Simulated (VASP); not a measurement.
# CrO2 under several levels and settings, part 4 of 6

Several runs on CrO2, each with its own level, job or cell. Left out of this account: 1 further run (vcrelax: it stopped with no message). The start is a cell from a database of measured crystal structures.

VASP 6.6.1, plane waves and PAW; the level of theory is named at each step.

Still holding for the runs below: The magnetic state follows from one typed start and may not be the lowest. The valence top and the conduction bottom belong to opposite spins.

So far, pressure (GPa): step 2 (reference run, PBE) 2.97; step 3 (relaxing cell and atoms (TPSS, through ASE)) -0.0737; step 4 (volume scan with PBE + D3 + U, PBE with D3, DFT+U) 30.1.

## (5) Volume scan with PBE + D3 + U (run 2)

Level of this step: PBE with D3, DFT+U (Cr d 8 eV), spin-polarised from a ferromagnetic start; plane waves and PAW (Cr_pv, O) (VASP).

File INCAR:

```
SYSTEM = CrO2
PREC = Accurate
ENCUT = 520
EDIFF = 1E-06
NELM = 100
ISMEAR = -1
SIGMA = 0.05
LREAL = .FALSE.
ALGO = Normal
GGA = PE
IVDW = 11
NBANDS = 33
ISPIN = 2
MAGMOM = 3 3 0 0 0 0
LDAU = .TRUE.
LDAUTYPE = 4
LDAUL = 2 -1
LDAUU = 8 0
LDAUJ = 0.5 0
LDAUPRINT = 1
LASPH = .TRUE.
LMAXMIX = 4
LORBIT = 11
LWAVE = .FALSE.
LCHARG = .FALSE.
KPAR = 2
ISIF = 2
```

File POSCAR:

```
CrO2
1.0
    4.3612494322      0.0000000000      0.0000000000
    0.0000000000      4.3612494322      0.0000000000
    0.0000000000      0.0000000000      2.8775762483
Cr O
2 4
Direct
    0.5000000000      0.5000000000      0.5000000000
    0.0000000000      0.0000000000      0.0000000000
    0.8010000000      0.1990000000      0.5000000000
    0.6990000000      0.6990000000      0.0000000000
    0.1990000000      0.8010000000      0.5000000000
    0.3010000000      0.3010000000      0.0000000000
```

File KPOINTS:

```
Automatic mesh
0
Gamma
5 5 8
0 0 0
```

The projector-augmented-wave data sets are Cr_pv and O (PBE family, release 64).

The run is started by

```console
> mpirun -np 2 vasp_std
```

Output:

```text
[... set-up lines as in an earlier step ...]
 entering main loop
       N       E                     dE             d eps       ncg     rms          rms(c)
DAV:   1     0.619998647546E+03    0.62000E+03   -0.26769E+04  3968   0.166E+03
DAV:   2     0.271440460351E+01   -0.61728E+03   -0.56810E+03  4375   0.494E+02
DAV:   3    -0.491010837025E+02   -0.51815E+02   -0.51079E+02  4114   0.157E+02
DAV:   4    -0.501581633915E+02   -0.10571E+01   -0.10533E+01  4664   0.224E+01
DAV:   5    -0.501864619937E+02   -0.28299E-01   -0.28292E-01  5131   0.332E+00    0.447E+01
DAV:   6    -0.404233529037E+02    0.97631E+01   -0.88989E+01  4732   0.953E+01    0.322E+01
DAV:   7    -0.364843650177E+02    0.39390E+01   -0.32934E+01  4383   0.684E+01    0.180E+01
DAV:   8    -0.364143384747E+02    0.70027E-01   -0.25753E+00  4192   0.133E+01    0.827E+00
DAV:   9    -0.363396892574E+02    0.74649E-01   -0.15402E+00  4829   0.135E+01    0.357E+00
DAV:  10    -0.364474066631E+02   -0.10772E+00   -0.28516E-01  4980   0.399E+00    0.227E+00
DAV:  11    -0.365247169366E+02   -0.77310E-01   -0.90072E-02  5435   0.281E+00    0.162E+00
DAV:  12    -0.365686563271E+02   -0.43939E-01   -0.44645E-02  4753   0.128E+00    0.942E-01
DAV:  13    -0.365919956523E+02   -0.23339E-01   -0.30891E-02  4751   0.159E+00    0.475E-01
DAV:  14    -0.366003005215E+02   -0.83049E-02   -0.15516E-02  4824   0.931E-01    0.288E-01
DAV:  15    -0.366015184132E+02   -0.12179E-02   -0.25780E-03  4639   0.309E-01    0.203E-01
DAV:  16    -0.366016316783E+02   -0.11327E-03   -0.62810E-04  4929   0.201E-01    0.139E-01
DAV:  17    -0.366020834337E+02   -0.45176E-03   -0.37375E-04  4992   0.176E-01    0.921E-02
DAV:  18    -0.366022057146E+02   -0.12228E-03   -0.24700E-04  4689   0.104E-01    0.504E-02
DAV:  19    -0.366022207307E+02   -0.15016E-04   -0.62243E-05  4605   0.527E-02    0.233E-02
DAV:  20    -0.366022202498E+02    0.48087E-06   -0.12955E-05  4161   0.339E-02    0.635E-03
DAV:  21    -0.366022203604E+02   -0.11063E-06   -0.89495E-07  3293   0.645E-03
   1 F= -.37645086E+02 E0= -.37645082E+02  d E =-.740924E-05  mag=     4.0000
```

Wall time 1.8 min (2 MPI ranks of AMD EPYC 7R43, shared host); peak memory 0.41 GiB.

Parts of OUTCAR (step 5):

```text
   ENCUT  =  520.0 eV  38.22 Ry    6.18 a.u.   8.11  8.11  5.35*2*pi/ulx,y,z

   NELECT =      48.0000    total number of electrons

atom =   1  type =  1  l = 2

 onsite density matrix

spin component  1

  0.6597  0.0000 -0.2632  0.0000 -0.0000
  0.0000  0.6792  0.0000 -0.2912  0.0000
 -0.2632  0.0000  0.7546  0.0000  0.0000
  0.0000 -0.2912  0.0000  0.6792  0.0000
 -0.0000  0.0000  0.0000  0.0000  0.2323

spin component  2

  0.2830  0.0000  0.1289  0.0000 -0.0000
  0.0000  0.2107  0.0000  0.1218  0.0000
  0.1289  0.0000  0.1390  0.0000  0.0000
  0.0000  0.1218  0.0000  0.2107  0.0000
 -0.0000  0.0000  0.0000  0.0000  0.1259

 occupancies and eigenvectors

  o =  0.0634  v =  0.0000  0.0000  0.0000  0.0000  0.0000 -0.5062 -0.0000  0.8624  0.0000 -0.0000      0.0000  0.0000  0.0000  0.0000  0.0000  0.0000  0.0000  0.0000  0.0000  0.0000
  o =  0.0890  v =  0.0000  0.0000  0.0000  0.0000  0.0000  0.0000  0.7071  0.0000 -0.7071 -0.0000      0.0000  0.0000  0.0000  0.0000  0.0000  0.0000  0.0000  0.0000  0.0000  0.0000
  o =  0.1259  v =  0.0000  0.0000  0.0000  0.0000  0.0000 -0.0000  0.0000  0.0000  0.0000  1.0000      0.0000  0.0000  0.0000  0.0000  0.0000  0.0000  0.0000  0.0000  0.0000  0.0000
  o =  0.2323  v =  0.0000  0.0000  0.0000  0.0000 -1.0000  0.0000  0.0000  0.0000  0.0000  0.0000      0.0000  0.0000  0.0000  0.0000  0.0000  0.0000  0.0000  0.0000  0.0000  0.0000
  o =  0.3325  v =  0.0000  0.0000  0.0000  0.0000  0.0000  0.0000 -0.7071  0.0000 -0.7071  0.0000      0.0000  0.0000  0.0000  0.0000  0.0000  0.0000  0.0000  0.0000  0.0000  0.0000
  o =  0.3586  v =  0.0000  0.0000  0.0000  0.0000  0.0000 -0.8624 -0.0000 -0.5062  0.0000 -0.0000      0.0000  0.0000  0.0000  0.0000  0.0000  0.0000  0.0000  0.0000  0.0000  0.0000
  o =  0.3880  v = -0.0000  0.7071 -0.0000  0.7071  0.0000  0.0000  0.0000  0.0000  0.0000  0.0000      0.0000  0.0000  0.0000  0.0000  0.0000  0.0000  0.0000  0.0000  0.0000  0.0000
  o =  0.4396  v =  0.7673  0.0000  0.6413  0.0000  0.0000  0.0000  0.0000  0.0000  0.0000  0.0000      0.0000  0.0000  0.0000  0.0000  0.0000  0.0000  0.0000  0.0000  0.0000  0.0000
  o =  0.9704  v = -0.0000 -0.7071  0.0000  0.7071 -0.0000  0.0000  0.0000  0.0000  0.0000  0.0000      0.0000  0.0000  0.0000  0.0000  0.0000  0.0000  0.0000  0.0000  0.0000  0.0000
  o =  0.9746  v = -0.6413  0.0000  0.7673 -0.0000  0.0000  0.0000  0.0000  0.0000  0.0000  0.0000      0.0000  0.0000  0.0000  0.0000  0.0000  0.0000  0.0000  0.0000  0.0000  0.0000

atom =   2  type =  1  l = 2

 onsite density matrix

spin component  1

  0.6597  0.0000  0.2632  0.0000 -0.0000
  0.0000  0.6792  0.0000  0.2912  0.0000
  0.2632  0.0000  0.7546  0.0000  0.0000
  0.0000  0.2912  0.0000  0.6792  0.0000
 -0.0000  0.0000  0.0000  0.0000  0.2323

spin component  2

  0.2830  0.0000 -0.1289  0.0000 -0.0000
  0.0000  0.2107  0.0000 -0.1218  0.0000
 -0.1289  0.0000  0.1390  0.0000  0.0000
  0.0000 -0.1218  0.0000  0.2107  0.0000
 -0.0000  0.0000  0.0000  0.0000  0.1259

 occupancies and eigenvectors

  o =  0.0634  v =  0.0000  0.0000  0.0000  0.0000  0.0000 -0.5062  0.0000 -0.8624  0.0000  0.0000      0.0000  0.0000  0.0000  0.0000  0.0000  0.0000  0.0000  0.0000  0.0000  0.0000
  o =  0.0890  v =  0.0000  0.0000  0.0000  0.0000  0.0000  0.0000 -0.7071  0.0000 -0.7071  0.0000      0.0000  0.0000  0.0000  0.0000  0.0000  0.0000  0.0000  0.0000  0.0000  0.0000
  o =  0.1259  v =  0.0000  0.0000  0.0000  0.0000  0.0000 -0.0000 -0.0000 -0.0000  0.0000 -1.0000      0.0000  0.0000  0.0000  0.0000  0.0000  0.0000  0.0000  0.0000  0.0000  0.0000
  o =  0.2323  v =  0.0000  0.0000  0.0000 -0.0000  1.0000  0.0000  0.0000  0.0000  0.0000  0.0000      0.0000  0.0000  0.0000  0.0000  0.0000  0.0000  0.0000  0.0000  0.0000  0.0000
  o =  0.3325  v =  0.0000  0.0000  0.0000  0.0000  0.0000  0.0000 -0.7071  0.0000  0.7071  0.0000      0.0000  0.0000  0.0000  0.0000  0.0000  0.0000  0.0000  0.0000  0.0000  0.0000
  o =  0.3586  v =  0.0000  0.0000  0.0000  0.0000  0.0000 -0.8624  0.0000  0.5062  0.0000  0.0000      0.0000  0.0000  0.0000  0.0000  0.0000  0.0000  0.0000  0.0000  0.0000  0.0000
  o =  0.3880  v =  0.0000 -0.7071  0.0000  0.7071  0.0000  0.0000  0.0000  0.0000  0.0000  0.0000      0.0000  0.0000  0.0000  0.0000  0.0000  0.0000  0.0000  0.0000  0.0000  0.0000
  o =  0.4396  v = -0.7673  0.0000  0.6413  0.0000 -0.0000  0.0000  0.0000  0.0000  0.0000  0.0000      0.0000  0.0000  0.0000  0.0000  0.0000  0.0000  0.0000  0.0000  0.0000  0.0000
  o =  0.9704  v =  0.0000 -0.7071  0.0000 -0.7071  0.0000  0.0000  0.0000  0.0000  0.0000  0.0000      0.0000  0.0000  0.0000  0.0000  0.0000  0.0000  0.0000  0.0000  0.0000  0.0000
  o =  0.9746  v = -0.6413  0.0000 -0.7673  0.0000  0.0000  0.0000  0.0000  0.0000  0.0000  0.0000      0.0000  0.0000  0.0000  0.0000  0.0000  0.0000  0.0000  0.0000  0.0000  0.0000

 E-fermi :   6.1091

 spin component 1
 k-point     1 :       0.0000    0.0000    0.0000
  band No.  band energies     occupation
    ...
     22       2.9420      1.00000
     23       4.7219      1.00000
     24       5.1571      1.00000
     25       5.1571      1.00000
     26       5.7295      0.99950
     27       6.5310      0.00022
     28       7.3284      0.00000
     29       8.7952      0.00000
     30      10.3159      0.00000
     31      10.3159      0.00000
    ...

 k-point     2 :       0.2000    0.0000    0.0000
  band No.  band energies     occupation
    ...
     22       3.5136      1.00000
     23       4.4385      1.00000
     24       4.7809      1.00000
     25       4.8008      1.00000
     26       5.5423      0.99999
     27       6.9126      0.00000
     28       8.0506      0.00000
     29       8.6196      0.00000
     30      10.2368      0.00000
     31      10.2619      0.00000
    ...

 Edisp (eV)   -1.04287

  Total       6.86647     6.86647     9.89703     0.00000     0.00000     0.00000
  in kB     200.99966   200.99966   289.71211     0.00000     0.00000     0.00000
  external pressure =      230.57 kB  Pullay stress =        0.00 kB

 POSITION                                       TOTAL-FORCE (eV/Angst)
 -----------------------------------------------------------------------------------
      2.18062      2.18062      1.43879         0.000000      0.000000     -0.000000
      0.00000      0.00000      0.00000         0.000000      0.000000     -0.000000
      3.49336      0.86789      1.43879        -0.233941      0.233941      0.000000
      3.04851      3.04851      0.00000         0.233941      0.233941      0.000000
      0.86789      3.49336      1.43879         0.233941     -0.233941     -0.000000
      1.31274      1.31274      0.00000        -0.233941     -0.233941     -0.000000
 -----------------------------------------------------------------------------------
    total drift:                                0.000000     -0.000000     -0.000000

  FREE ENERGIE OF THE ION-ELECTRON SYSTEM (eV)
  ---------------------------------------------------
  free  energy   TOTEN  =       -37.6450860569 eV

  energy  without entropy=      -37.6450786477  energy(sigma->0) =      -37.64508235

 magnetization (x)
# of ion       s       p       d       tot
------------------------------------------
    1        0.012   0.006   2.030   2.048
    2        0.012   0.006   2.030   2.048
    3       -0.001  -0.024   0.000  -0.026
    4       -0.001  -0.024   0.000  -0.026
    5       -0.001  -0.024   0.000  -0.026
    6       -0.001  -0.024   0.000  -0.026
--------------------------------------------------
tot          0.019  -0.085   4.059   3.994

[... 5 parts as in an earlier step ...]

[... 16 further parts left out ...]
```

Numbers from this step:

```
free energy (TOTEN)                             : -37.65 eV
Fermi energy                                    : 6.109 eV
pressure                                        : 23.06 GPa
least direct gap on the k-mesh, within one spin : 0.8015 eV
gap on the k-mesh                               : 0.7203 eV
```

Force by atom:

```csv
atom,x (eV/Å),y (eV/Å),z (eV/Å),size
Cr1,0.000,0.000,0.000,0.000
Cr2,0.000,0.000,0.000,0.000
O3,-0.234,0.234,0.000,0.331
O4,0.234,0.234,0.000,0.331
O5,0.234,-0.234,0.000,0.331
O6,-0.234,-0.234,0.000,0.331
```

The pressure falls from 30.12 to 23.06 GPa.

The run ends at a pressure of 23.06 GPa, with forces up to 0.33 eV/Å.

## (6) Volume scan with PBE + D3 + U (run 3)

INCAR is that of step 5.

POSCAR, as its differences from that of step 5:

```diff
@@ -2,5 +2,5 @@
 1.0
-    4.3612494322      0.0000000000      0.0000000000
-    0.0000000000      4.3612494322      0.0000000000
-    0.0000000000      0.0000000000      2.8775762483
+    4.3913279650      0.0000000000      0.0000000000
+    0.0000000000      4.3913279650      0.0000000000
+    0.0000000000      0.0000000000      2.8974222289
 Cr O
```

KPOINTS is that of step 5.

The run is started by

```console
> mpirun -np 2 vasp_std
```

Output:

```text
[... set-up lines as in an earlier step ...]
 entering main loop
       N       E                     dE             d eps       ncg     rms          rms(c)
DAV:   1     0.625811349780E+03    0.62581E+03   -0.26529E+04  3960   0.164E+03
DAV:   2     0.382915396492E+01   -0.62198E+03   -0.56933E+03  4419   0.494E+02
DAV:   3    -0.493146166981E+02   -0.53144E+02   -0.52324E+02  4113   0.158E+02
DAV:   4    -0.504396412508E+02   -0.11250E+01   -0.11213E+01  4638   0.229E+01
[...]
DAV:  19    -0.367658483759E+02   -0.11456E-04   -0.67681E-05  4388   0.536E-02    0.195E-02
DAV:  20    -0.367658473740E+02    0.10019E-05   -0.74378E-06  4703   0.283E-02    0.839E-03
DAV:  21    -0.367658477856E+02   -0.41162E-06   -0.97935E-07  3124   0.720E-03
   1 F= -.37788682E+02 E0= -.37788676E+02  d E =-.121609E-04  mag=     4.0001
```

Elapsed: 2.3 min, on 2 MPI ranks; peak memory 0.46 GiB.

Parts of OUTCAR (step 6):

```text
 Edisp (eV)   -1.02283

  Total       4.91055     4.91055     7.63192    -0.00000     0.00000     0.00000
  in kB     140.81132   140.81132   218.84699    -0.00000     0.00000     0.00000
  external pressure =      166.82 kB  Pullay stress =        0.00 kB

 POSITION                                       TOTAL-FORCE (eV/Angst)
 -----------------------------------------------------------------------------------
      2.19566      2.19566      1.44871        -0.000000     -0.000000      0.000000
      0.00000      0.00000      0.00000        -0.000000     -0.000000      0.000000
      3.51745      0.87387      1.44871        -0.193347      0.193347     -0.000000
      3.06954      3.06954      0.00000         0.193347      0.193347     -0.000000
      0.87387      3.51745      1.44871         0.193347     -0.193347      0.000000
      1.32179      1.32179      0.00000        -0.193347     -0.193347      0.000000
 -----------------------------------------------------------------------------------
    total drift:                                0.000000      0.000000      0.000000

  FREE ENERGIE OF THE ION-ELECTRON SYSTEM (eV)
  ---------------------------------------------------
  free  energy   TOTEN  =       -37.7886821685 eV

  energy  without entropy=      -37.7886700075  energy(sigma->0) =      -37.78867609

 magnetization (x)
# of ion       s       p       d       tot
------------------------------------------
    1        0.012   0.006   2.037   2.054
    2        0.012   0.006   2.037   2.054
    3       -0.001  -0.028   0.000  -0.029
    4       -0.001  -0.028   0.000  -0.029
    5       -0.001  -0.028   0.000  -0.029
    6       -0.001  -0.028   0.000  -0.029
--------------------------------------------------
tot          0.019  -0.100   4.073   3.993

[... 1 part as in an earlier step ...]

[... 2 further parts left out ...]
[key lines of the parts left out:]
E-fermi :   5.8451
```

The pressure falls from 23.06 to 16.68 GPa.

The run ends at a pressure of 16.68 GPa, with forces up to 0.27 eV/Å.

## (7) Volume scan with PBE + D3 + U (run 4)

INCAR is that of step 6.

POSCAR, as its differences from that of step 6:

```diff
@@ -2,5 +2,5 @@
 1.0
-    4.3913279650      0.0000000000      0.0000000000
-    0.0000000000      4.3913279650      0.0000000000
-    0.0000000000      0.0000000000      2.8974222289
+    4.4210000000      0.0000000000      0.0000000000
+    0.0000000000      4.4210000000      0.0000000000
+    0.0000000000      0.0000000000      2.9170000000
 Cr O
```

KPOINTS is that of step 6.

The run is started by

```console
> mpirun -np 2 vasp_std
```

Output:

```text
[... set-up lines as in an earlier step ...]
 entering main loop
       N       E                     dE             d eps       ncg     rms          rms(c)
DAV:   1     0.617755251847E+03    0.61776E+03   -0.26714E+04  3960   0.164E+03
DAV:   2     0.281414311287E+01   -0.61494E+03   -0.56593E+03  4444   0.489E+02
DAV:   3    -0.496298023572E+02   -0.52444E+02   -0.51725E+02  4134   0.156E+02
DAV:   4    -0.506801590101E+02   -0.10504E+01   -0.10472E+01  4620   0.226E+01
[...]
DAV:  19    -0.368852858812E+02   -0.90175E-05   -0.43761E-05  4434   0.413E-02    0.212E-02
DAV:  20    -0.368852848906E+02    0.99064E-06   -0.27220E-05  4985   0.566E-02    0.990E-03
DAV:  21    -0.368852857347E+02   -0.84408E-06   -0.27182E-06  3891   0.115E-02
   1 F= -.37888910E+02 E0= -.37888900E+02  d E =-.203501E-04  mag=     4.0001
```

Elapsed: 2.1 min, on 2 MPI ranks; peak memory 0.45 GiB; 4.2 min of CPU time.

Parts of OUTCAR (step 7):

```text
 Edisp (eV)   -1.00362

  Total       3.06286     3.06286     5.49634     0.00000     0.00000     0.00000
  in kB      86.07160    86.07160   154.45668     0.00000     0.00000     0.00000
  external pressure =      108.87 kB  Pullay stress =        0.00 kB

 POSITION                                       TOTAL-FORCE (eV/Angst)
 -----------------------------------------------------------------------------------
      2.21050      2.21050      1.45850        -0.000000     -0.000000      0.000000
      0.00000      0.00000      0.00000        -0.000000     -0.000000      0.000000
      3.54122      0.87978      1.45850        -0.155478      0.155478     -0.000000
      3.09028      3.09028      0.00000         0.155478      0.155478     -0.000000
      0.87978      3.54122      1.45850         0.155478     -0.155478      0.000000
      1.33072      1.33072      0.00000        -0.155478     -0.155478      0.000000
 -----------------------------------------------------------------------------------
    total drift:                                0.000000      0.000000      0.000000

  FREE ENERGIE OF THE ION-ELECTRON SYSTEM (eV)
  ---------------------------------------------------
  free  energy   TOTEN  =       -37.8889100136 eV

  energy  without entropy=      -37.8888896636  energy(sigma->0) =      -37.88889984

 magnetization (x)
# of ion       s       p       d       tot
------------------------------------------
    1        0.012   0.005   2.045   2.061
    2        0.012   0.005   2.045   2.061
    3       -0.001  -0.031   0.000  -0.033
    4       -0.001  -0.031   0.000  -0.033
    5       -0.001  -0.031   0.000  -0.033
    6       -0.001  -0.031   0.000  -0.033
--------------------------------------------------
tot          0.018  -0.115   4.089   3.992

[... 2 parts as in an earlier step ...]

[... 1 further part left out ...]
[key lines of the parts left out:]
E-fermi :   5.5891
```

The pressure falls from 16.68 to 10.89 GPa.

The run ends at a pressure of 10.89 GPa, with forces up to 0.22 eV/Å.

[end of part 4 of 6]

[Lines on the potential files, build, host, timing and source positions are cut from VASP's logs without a mark.]

[Logs are printed without paths, hosts, clocks, repeated set-up lines and the standing remarks that a program may print on its own settings, such as how far it seeks lower states.]

[Hosts, paths, dates, database ids (printed as entryN), source tags and the programs' standing remarks are cut or masked in the printed files.]

[A measured line is paired with the nearest computed mode of its activity, which favours agreement.]

[In band tables of VASP the shares of atoms and orbitals are scaled to a sum of 1 inside the atoms' spheres.]
